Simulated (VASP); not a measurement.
# Sr3SbP (Pm-3m) in VASP: notebook, part 2 of 3

VASP 6.6.1.

## Step 4: Single point, PBEsol

This run uses another cell than the first one, of 37.07 Å³/atom, 1.043 times its volume.

Contents of INCAR:

```
SYSTEM = Sr3SbP
PREC = Accurate
ENCUT = 520
EDIFF = 1E-6
ISMEAR = 0
SIGMA = 0.01
LREAL = .False.
LASPH = .True.
NELM = 80
ALGO = Normal
ISIF = 2
LWAVE = .False.
LCHARG = .False.
GGA = PS
NBANDS = 28
```

Contents of KPOINTS:

```
Automatic mesh
0
Gamma
  3 3 3
  0 0 0
```

Contents of POSCAR:

```
Sr3SbP
1.0
    5.7014753493      0.0000000000      0.0000000000
    0.0000000000      5.7014753493      0.0000000000
    0.0000000000      0.0000000000      5.7014753493
Sr Sb P
3 1 1
Direct
    0.0000000000      0.5000000000      0.5000000000
    0.5000000000      0.0000000000      0.5000000000
    0.5000000000      0.5000000000      0.0000000000
    0.0000000000      0.0000000000      0.0000000000
    0.5000000000      0.5000000000      0.5000000000
```

Potentials or basis: VASP PAW PBE potentials, release 64 (Sr_sv, Sb, P).

Launch:

```bash
> cat potpaw_PBE.64/Sr_sv/POTCAR potpaw_PBE.64/Sb/POTCAR potpaw_PBE.64/P/POTCAR > POTCAR
> mpirun -np 1 vasp_std > vasp.out
```

OUTCAR:

```text
SYSTEM = Sr3SbP
   PREC = Accurate
   ENCUT = 520
   EDIFF = 1E-6
   ISMEAR = 0
   LREAL = .False.
   LASPH = .True.
   NELM = 80
   ISIF = 2
   GGA = PS

 ion  position               nearest neighbor table
   1  0.000  0.500  0.500-   5 2.85   5 2.85   4 4.03   2 4.03   3 4.03   4 4.03   2 4.03   4 4.03
                             4 4.03   2 4.03   3 4.03   3 4.03   3 4.03   2 4.03
   2  0.500  0.000  0.500-   5 2.85   5 2.85   4 4.03   1 4.03   3 4.03   4 4.03   1 4.03   3 4.03
                             3 4.03   3 4.03   1 4.03   4 4.03   4 4.03   1 4.03
   3  0.500  0.500  0.000-   5 2.85   5 2.85   4 4.03   1 4.03   1 4.03   2 4.03   2 4.03   2 4.03
                             4 4.03   2 4.03   1 4.03   4 4.03   1 4.03   4 4.03
   4  0.000  0.000  0.000-   1 4.03   2 4.03   3 4.03   1 4.03   2 4.03   1 4.03   3 4.03   1 4.03
                             2 4.03   3 4.03   2 4.03   3 4.03
   5  0.500  0.500  0.500-   1 2.85   2 2.85   3 2.85   3 2.85   2 2.85   1 2.85

  LATTYP: Found a simple cubic cell.
 ALAT       =     5.7014753493

  Lattice vectors:

 A1 = (   5.7014753493,   0.0000000000,   0.0000000000)
 A2 = (   0.0000000000,   5.7014753493,   0.0000000000)
 A3 = (   0.0000000000,   0.0000000000,   5.7014753493)

Analysis of symmetry for initial positions (statically):
=====================================================================
 Subroutine PRICEL returns:
 Original cell was already a primitive cell.

 Routine SETGRP: Setting up the symmetry group for a
 simple cubic supercell.

 Subroutine GETGRP returns: Found 48 space group operations
 (whereof 48 operations were pure point group operations)
 out of a pool of 48 trial point group operations.

The static configuration has the point symmetry O_h .

Analysis of symmetry for dynamics (positions and initial velocities):
=====================================================================
 Subroutine PRICEL returns:
 Original cell was already a primitive cell.

 Routine SETGRP: Setting up the symmetry group for a
 simple cubic supercell.

[... 111 lines left out ...]
  Fermi-wavevector in a.u.,A,eV,Ry     =   0.981991  1.855694 13.120188  0.964307
  Thomas-Fermi vector in A             =   2.113040
   LORBIT       =      0    0 simple, 1 ext, 2 COOP (PROOUT), +10 PAW based schemes
   GGA     = PS    functional components
   LHFCALC =     F    Hartree Fock is set to
   AEXX    =    0.0000 exact exchange contribution
   IVDW    =     0    specifies the selected vdW correction
   LEPSILON=     F    determine dielectric tensor
   LRPA    =     F    only Hartree local field effects (RPA)
 non-spin polarized calculation
 Gauss-broadening in eV      SIGMA  =   0.01
  energy-cutoff  :      520.00
  volume of cell :      185.34
 maximum number of plane-waves:      5017
 NGX is ok and might be reduce to    42
   NGX = 21   NGY = 21   NGZ = 21

 number of electron      39.9999996 magnetization

 Free energy of the ion-electron system (eV)
  ---------------------------------------------------
  ext. energy  EPLUGINS =         0.00000000
  ---------------------------------------------------
  free energy    TOTEN  =       -20.35998605 eV

  energy without entropy =      -20.35998605  energy(sigma->0) =      -20.35998605

 E-fermi :   2.7000     XC(G=0):  -8.3743

 val. band max:        2.6122850262   @ k =   0.0000   0.0000   0.0000
 cond. band min:       2.8937249505   @ k =   0.0000   0.0000   0.0000
 fundamental gap:      0.2814399243
 Fermi energy:         2.7000398241

 k-point     1 :       0.0000    0.0000    0.0000
  band No.  band energies     occupation
      1     -32.8645      2.00000
      2     -32.8300      2.00000
      3     -32.8300      2.00000
      4     -15.0575      2.00000
      5     -15.0575      2.00000
      6     -15.0575      2.00000
[... 113 lines left out ...]
     27       6.1833      0.00000
     28       6.3690      0.00000

------------------------ aborting loop because EDIFF is reached ----------------------------------------

  FORCE on cell =-STRESS in cart. coord.  units (eV):
  Direction    XX          YY          ZZ          XY          YZ          ZX
  --------------------------------------------------------------------------------------
  -------------------------------------------------------------------------------------
  Total       -0.6320700     -0.6320700     -0.6320700     -0.0000000     -0.0000000      0.0000000
  in kB       -5.4640418     -5.4640418     -5.4640418     -0.0000000     -0.0000000      0.0000000
  external PRESSURE =      -5.4640418 kB  Pullay stress =       0.0000000 kB

 VOLUME and BASIS-vectors are now :
 -----------------------------------------------------------------------------
  energy-cutoff  :      520.00
  volume of cell :      185.34
      direct lattice vectors                 reciprocal lattice vectors
     5.701475349  0.000000000  0.000000000     0.175393199  0.000000000  0.000000000
     0.000000000  5.701475349  0.000000000     0.000000000  0.175393199  0.000000000
     0.000000000  0.000000000  5.701475349     0.000000000  0.000000000  0.175393199

 POSITION                                       TOTAL-FORCE (eV/Angst)
 -----------------------------------------------------------------------------------
      0.00000      2.85074      2.85074         0.000000      0.000000      0.000000
      2.85074      0.00000      2.85074         0.000000      0.000000      0.000000
      2.85074      2.85074      0.00000         0.000000      0.000000      0.000000
      0.00000      0.00000      0.00000         0.000000      0.000000      0.000000
      2.85074      2.85074      2.85074         0.000000      0.000000      0.000000
 -----------------------------------------------------------------------------------
    total drift:                                0.000000     -0.000000      0.000000

  FREE ENERGIE OF THE ION-ELECTRON SYSTEM (eV)
  ---------------------------------------------------
  free  energy   TOTEN  =       -20.3599860524 eV

  energy  without entropy=      -20.3599860524  energy(sigma->0) =      -20.35998605
```

OSZICAR:

```text
N       E                     dE             d eps       ncg     rms          rms(c)
DAV:   1     0.243472454546E+03    0.24347E+03   -0.17951E+04   224   0.123E+03
DAV:   2    -0.535382050424E+00   -0.24401E+03   -0.23967E+03   272   0.275E+02
DAV:   3    -0.209311404608E+02   -0.20396E+02   -0.20305E+02   336   0.651E+01
DAV:   4    -0.221532202311E+02   -0.12221E+01   -0.12197E+01   332   0.152E+01
DAV:   5    -0.222132550462E+02   -0.60035E-01   -0.60031E-01   336   0.274E+00    0.308E+01
DAV:   6    -0.205451114481E+02    0.16681E+01   -0.35838E+00   244   0.560E+00    0.216E+01
DAV:   7    -0.204452176756E+02    0.99894E-01   -0.32631E+00   288   0.616E+00    0.306E+00
DAV:   8    -0.203562380951E+02    0.88980E-01   -0.11380E+00   280   0.305E+00    0.720E-01
DAV:   9    -0.203599413738E+02   -0.37033E-02   -0.86540E-02   280   0.912E-01    0.407E-01
DAV:  10    -0.203598858967E+02    0.55477E-04   -0.16404E-02   304   0.297E-01    0.329E-01
DAV:  11    -0.203600582172E+02   -0.17232E-03   -0.18921E-03   280   0.224E-01    0.823E-02
DAV:  12    -0.203599753707E+02    0.82846E-04   -0.51195E-04   304   0.695E-02    0.303E-02
DAV:  13    -0.203599878645E+02   -0.12494E-04   -0.47071E-05   320   0.323E-02    0.138E-02
DAV:  14    -0.203599863758E+02    0.14887E-05   -0.63717E-06   288   0.980E-03    0.103E-02
DAV:  15    -0.203599860524E+02    0.32340E-06   -0.90961E-07   176   0.396E-03
   1 F= -.20359986E+02 E0= -.20359986E+02  d E =-.225205E-36
```

stdout:

```text
POSCAR found type information on POSCAR SrSbP
 POSCAR found :  3 types and       5 ions
 scaLAPACK will be used
 -----------------------------------------------------------------------------
|                                                                             |
|                                                                             |
|     You enforced a specific xc type in the INCAR file but a different       |
|     I HOPE YOU KNOW WHAT YOU ARE DOING!                                     |
|                                                                             |
 -----------------------------------------------------------------------------

 LDA part: xc-table for (Slater+PW92), standard interpolation
 POSCAR, INCAR and KPOINTS ok, starting setup
 FFT: planning ... GRIDC
 FFT: planning ... GRID_SOFT
 FFT: planning ... GRID
 WAVECAR not read
 entering main loop
```

Wall time 27 s (1 thread of Intel Xeon 6975P-C (Granite Rapids), shared host); peak memory 0.25 GiB.

Results:

| Item | Value |
| --- | --- |
| Free energy | -20.3600 eV |
| Pressure | -0.5 GPa |
| Band gap on the k mesh | 0.28 eV, direct |

Caveat: the PAW data sets were made with another functional, which shifts forces and pressure a little; spin-orbit coupling is left out, which moves the levels of the heavy elements.

[end of part 2 of 3]
